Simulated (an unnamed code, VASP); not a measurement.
# In17Ga15As32 (In0.535Ga0.465As, zincblende random alloy) in two plane-wave programs, part 2 of 2

Aim: how closely do two programs agree when they are given the same cell, functional and k mesh? The cell is invented: As first built, before any earlier steps moved the atoms or strained the cell (in the runner's words): 2x2x2 conventional cells of the InAs type (64 atoms: 15 Ga, 32 As, 17 In); In/Ga share their sites, the best of 600 random draws by like-pair counts in two shells; start lattice by linear mixing of the end members' cells; atoms moved at random by 0.02 A. It may not be a known or stable phase. The structure shown is the end of the unnamed-code relaxation below.

VASP 6.6.1 and the unnamed code.

So far: The starting structure; the unnamed code: relaxation, PBE.

**3. VASP: single point, PBE**

Level of this step: PBE; plane waves and PAW (Ga_d, As, In_d); invented cell (VASP).

The same cell, functional, mesh and smearing now go to VASP, with its own data sets.

Lines of VASP's logs that name or quote its potential files are left out.

File INCAR:

```
SYSTEM = In17Ga15As32
PREC = Accurate
ENCUT = 400
EDIFF = 1E-06
NELM = 120
ISMEAR = -1
SIGMA = 0.01
LREAL = Auto
ALGO = Normal
GGA = PE
NBANDS = 336
LORBIT = 11
LWAVE = .FALSE.
LCHARG = .FALSE.
ISIF = 2
ISYM = 0
LASPH = .TRUE.
GGA_COMPAT = .FALSE.
EFERMI = MIDGAP
KPAR = 4
```

File POSCAR:

```
In17Ga15As32
1.0
   11.9527380000     -0.0015580000     -0.0021160000
   -0.0015580000     11.9599470000     -0.0010230000
   -0.0021160000     -0.0010230000     11.9642210000
Ga As In
15 32 17
Direct
    0.0008500000      0.0048000000      0.0059000000
    0.0035200000      0.2500600000      0.2463700000
    0.2502300000      0.0070200000      0.2471600000
    0.2479800000      0.2541900000      0.0069200000
    0.2504300000      0.2521800000      0.4934700000
    0.0042100000      0.4951500000      0.0039300000
    0.2528000000      0.4938500000      0.2461800000
    0.2496600000      0.4944600000      0.7553600000
    0.4957600000      0.2522400000      0.2473300000
    0.7492700000      0.9999500000      0.2496600000
    0.7535300000      0.9979600000      0.7506400000
    0.4953500000      0.4976100000      0.0077300000
    0.5026100000      0.7484800000      0.2500500000
    0.7485500000      0.4993300000      0.2469800000
    0.7481000000      0.7526700000      0.4954000000
    0.1294400000      0.1326200000      0.3690300000
    0.1254600000      0.3747600000      0.1259800000
    0.3699300000      0.1342300000      0.1288100000
    0.3701800000      0.3691400000      0.3675400000
    0.1266400000      0.1274100000      0.8920800000
    0.1373100000      0.3728900000      0.6239000000
    0.3690400000      0.1312100000      0.6149800000
    0.3688100000      0.3784500000      0.8862000000
    0.1333000000      0.6175400000      0.3639100000
    0.1252400000      0.8870400000      0.1256700000
    0.3809900000      0.6188300000      0.1338300000
    0.3747700000      0.8748400000      0.3596600000
    0.1231400000      0.6118100000      0.8770400000
    0.1256800000      0.8746600000      0.6224000000
    0.3687800000      0.6164700000      0.6320900000
    0.3754100000      0.8750600000      0.8759800000
    0.6234100000      0.1269900000      0.3579800000
    0.6171600000      0.3788500000      0.1312400000
    0.8809000000      0.1191000000      0.1338200000
    0.8760200000      0.3733400000      0.3601600000
    0.6311900000      0.1194200000      0.8697000000
    0.6256900000      0.3748700000      0.6228800000
    0.8709100000      0.1217000000      0.6309800000
    0.8818700000      0.3809100000      0.8826900000
    0.6308200000      0.6306900000      0.3689600000
    0.6254600000      0.8747600000      0.1368500000
    0.8770700000      0.6112900000      0.1232400000
    0.8633200000      0.8757200000      0.3730100000
    0.6170700000      0.6172100000      0.8863300000
    0.6361500000      0.8744500000      0.6243300000
    0.8690400000      0.6314200000      0.6151800000
    0.8773600000      0.8871800000      0.8799100000
    0.9984400000      0.0023400000      0.4956200000
    0.0046200000      0.2499900000      0.7541400000
    0.2479500000      0.0049900000      0.7516700000
    0.9983700000      0.7499400000      0.2475000000
    0.2498800000      0.7458600000      0.0041300000
    0.0025100000      0.4976900000      0.4954500000
    0.9981900000      0.7497600000      0.7519400000
    0.2533300000      0.7471800000      0.4954800000
    0.5005400000      0.0021700000      0.0051800000
    0.7516000000      0.2494100000      0.0057500000
    0.5022700000      0.9994900000      0.4934000000
    0.4960400000      0.2516300000      0.7517500000
    0.7504100000      0.2476200000      0.4932700000
    0.7509500000      0.7496100000      0.0037400000
    0.4983200000      0.5003700000      0.4942800000
    0.5024100000      0.7472000000      0.7501400000
    0.7503000000      0.5027700000      0.7520600000
```

File KPOINTS:

```
Points of the shifted mesh
8
Reciprocal
 0.2500000000  0.2500000000  0.2500000000 1
 0.2500000000  0.2500000000  0.7500000000 1
 0.2500000000  0.7500000000  0.2500000000 1
 0.2500000000  0.7500000000  0.7500000000 1
 0.7500000000  0.2500000000  0.2500000000 1
 0.7500000000  0.2500000000  0.7500000000 1
 0.7500000000  0.7500000000  0.2500000000 1
 0.7500000000  0.7500000000  0.7500000000 1
```

Potentials, in the order of the species: Ga_d, As and In_d (PBE family, release 64).

Command:

```console
$ mpirun -np 8 vasp_std
```

Numbers of over 12 decimals in the logs are rounded to 6 here.

What it wrote:

```text
[banner, memory and clock lines left out]
running    8 mpi-ranks, on    1 nodes
[...]
|                                                                             |
|           W    W    AA    RRRRR   N    N  II  N    N   GGGG   !!!           |
|           W    W   A  A   R    R  NN   N  II  NN   N  G    G  !!!           |
|           W    W  A    A  R    R  N N  N  II  N N  N  G       !!!           |
|           W WW W  AAAAAA  RRRRR   N  N N  II  N  N N  G  GGG   !            |
|           WW  WW  A    A  R   R   N   NN  II  N   NN  G    G                |
|           W    W  A    A  R    R  N    N  II  N    N   GGGG   !!!           |
|                                                                             |
|     For optimal performance we recommend to set                             |
|       NCORE = 2 up to number-of-cores-per-socket                            |
|     NCORE specifies how many cores store one orbital (NPAR=cpu/NCORE).      |
|     This setting can greatly improve the performance of VASP for DFT.       |
|     The default, NCORE=1 might be grossly inefficient on modern             |
|     multi-core architectures or massively parallel machines. Do your        |
|     Unfortunately you need to use the default for GW and RPA                |
|     calculations (for HF NCORE is supported but not extensively tested      |
|     yet).                                                                   |
|                                                                             |

 LDA part: xc-table for (Slater+PW92), standard interpolation
 POSCAR, INCAR and KPOINTS ok, starting setup
[...]
entering main loop
       N       E                     dE             d eps       ncg     rms          rms(c)
DAV:   1     0.640300885611E+04    0.64030E+04   -0.20145E+05  5424   0.180E+03
DAV:   2     0.123885293119E+04   -0.51642E+04   -0.50551E+04  5456   0.523E+02
DAV:   3    -0.666853435730E+02   -0.13055E+04   -0.12233E+04  6232   0.234E+02
DAV:   4    -0.246125009104E+03   -0.17944E+03   -0.17265E+03  6656   0.750E+01
[...]
DAV:  16    -0.254210911345E+03   -0.54729E-05   -0.52267E-05  5656   0.244E-02    0.590E-03
DAV:  17    -0.254210914400E+03   -0.30553E-05   -0.14533E-05  4584   0.203E-02    0.207E-03
DAV:  18    -0.254210915006E+03   -0.60642E-06   -0.58666E-06  3848   0.987E-03
   1 F= -.25421092E+03 E0= -.25421092E+03  d E =-.121771E-20
```

From OUTCAR (step 3):

```text
  Total        0.0577134      0.0093255      0.1158374      0.0044981      0.0053659      0.0345828
  in kB        0.0540638      0.0087358      0.1085121      0.0042136      0.0050266      0.0323959
  external PRESSURE =       0.0571039 kB  Pullay stress =       0.0000000 kB

 POSITION                                       TOTAL-FORCE (eV/Angst)
 -----------------------------------------------------------------------------------
      0.01014      0.05740      0.07058         0.000350     -0.003066     -0.001399
      0.04116      2.99045      2.94736         0.005337     -0.002023     -0.005368
      2.99040      0.08332      2.95654        -0.003416      0.004465      0.001151
      2.96363      3.03971      0.08201        -0.002899     -0.000110      0.003198
      2.99189      3.01516      5.90320        -0.001214      0.003949      0.001945
      0.04954      5.92196      0.04650        -0.003888      0.001463     -0.000306
      3.02036      5.90577      2.94431         0.001578     -0.002872     -0.005089
      2.98175      5.91255      9.03626        -0.002715      0.001031     -0.001258
      5.92477      3.01575      2.95780         0.000839      0.002592      0.003517
      8.95374     11.95793      2.98438        -0.000984     -0.000417      0.000453
      9.00360     11.93361      8.97821        -0.002009     -0.001656     -0.000432
      5.92000      5.95061      0.09093        -0.000323     -0.001449      0.000695
      6.00587      8.95074      2.98982         0.002056     -0.000195     -0.004479
      8.94592      5.97054      2.95283        -0.003242      0.002973     -0.000590
[...]
-----------------------------------------------------------------------------------
    total drift:                                0.024920     -0.056034      0.025505

  FREE ENERGIE OF THE ION-ELECTRON SYSTEM (eV)
  ---------------------------------------------------
  free  energy   TOTEN  =      -254.2109150064 eV

  energy  without entropy=     -254.2109150064  energy(sigma->0) =     -254.21091501

[... 2 further parts left out ...]
```

The run ends at a pressure of 0.01 GPa, with forces up to 0.028 eV/Å.

**4. Comparison**

Known differences besides the potentials themselves: the data sets hold 896 valence electrons in the unnamed code (on its default PAW (the set named soft_2) files) and 576 in VASP; the cutoff is 420 eV in the unnamed code and 400 eV in VASP (PREC = Accurate, projectors in real space). Total energies have different zeros and are not compared.

The two programs side by side:

```
              quantity  unnamed  VASP  difference
gap on the k mesh (eV)   0.938  0.934      +0.004
```

A gap on the mesh is an upper bound, since the band edges may lie between its points.

**5. Summary of results**

| Property | Result |
| --- | --- |
| difference in gap on the k mesh (single point, PBE) | 0.0037 eV |

In words: The difference in gap on the k mesh is 0.0037 eV (single point, PBE), within the 0.08 eV picked in this series as the mark of a large difference. The data sets hold unlike numbers of valence electrons (896 in the unnamed code and 576 in VASP), so part of the differences may come from the potentials. How closely two codes agree says nothing of how well the functional describes the real material.

[Lines on the potential files, build, host, timing and source positions are cut from VASP's logs without a mark.]

[Logs are printed without paths, hosts, clocks, repeated set-up lines and the standing remarks that a program may print on its own settings, such as how far it seeks lower states.]

[Hosts, paths, dates, database ids (printed as entryN), source tags and the programs' standing remarks are cut or masked in the printed files.]

[VASP runs that did not converge can be left out without a line of their own.]
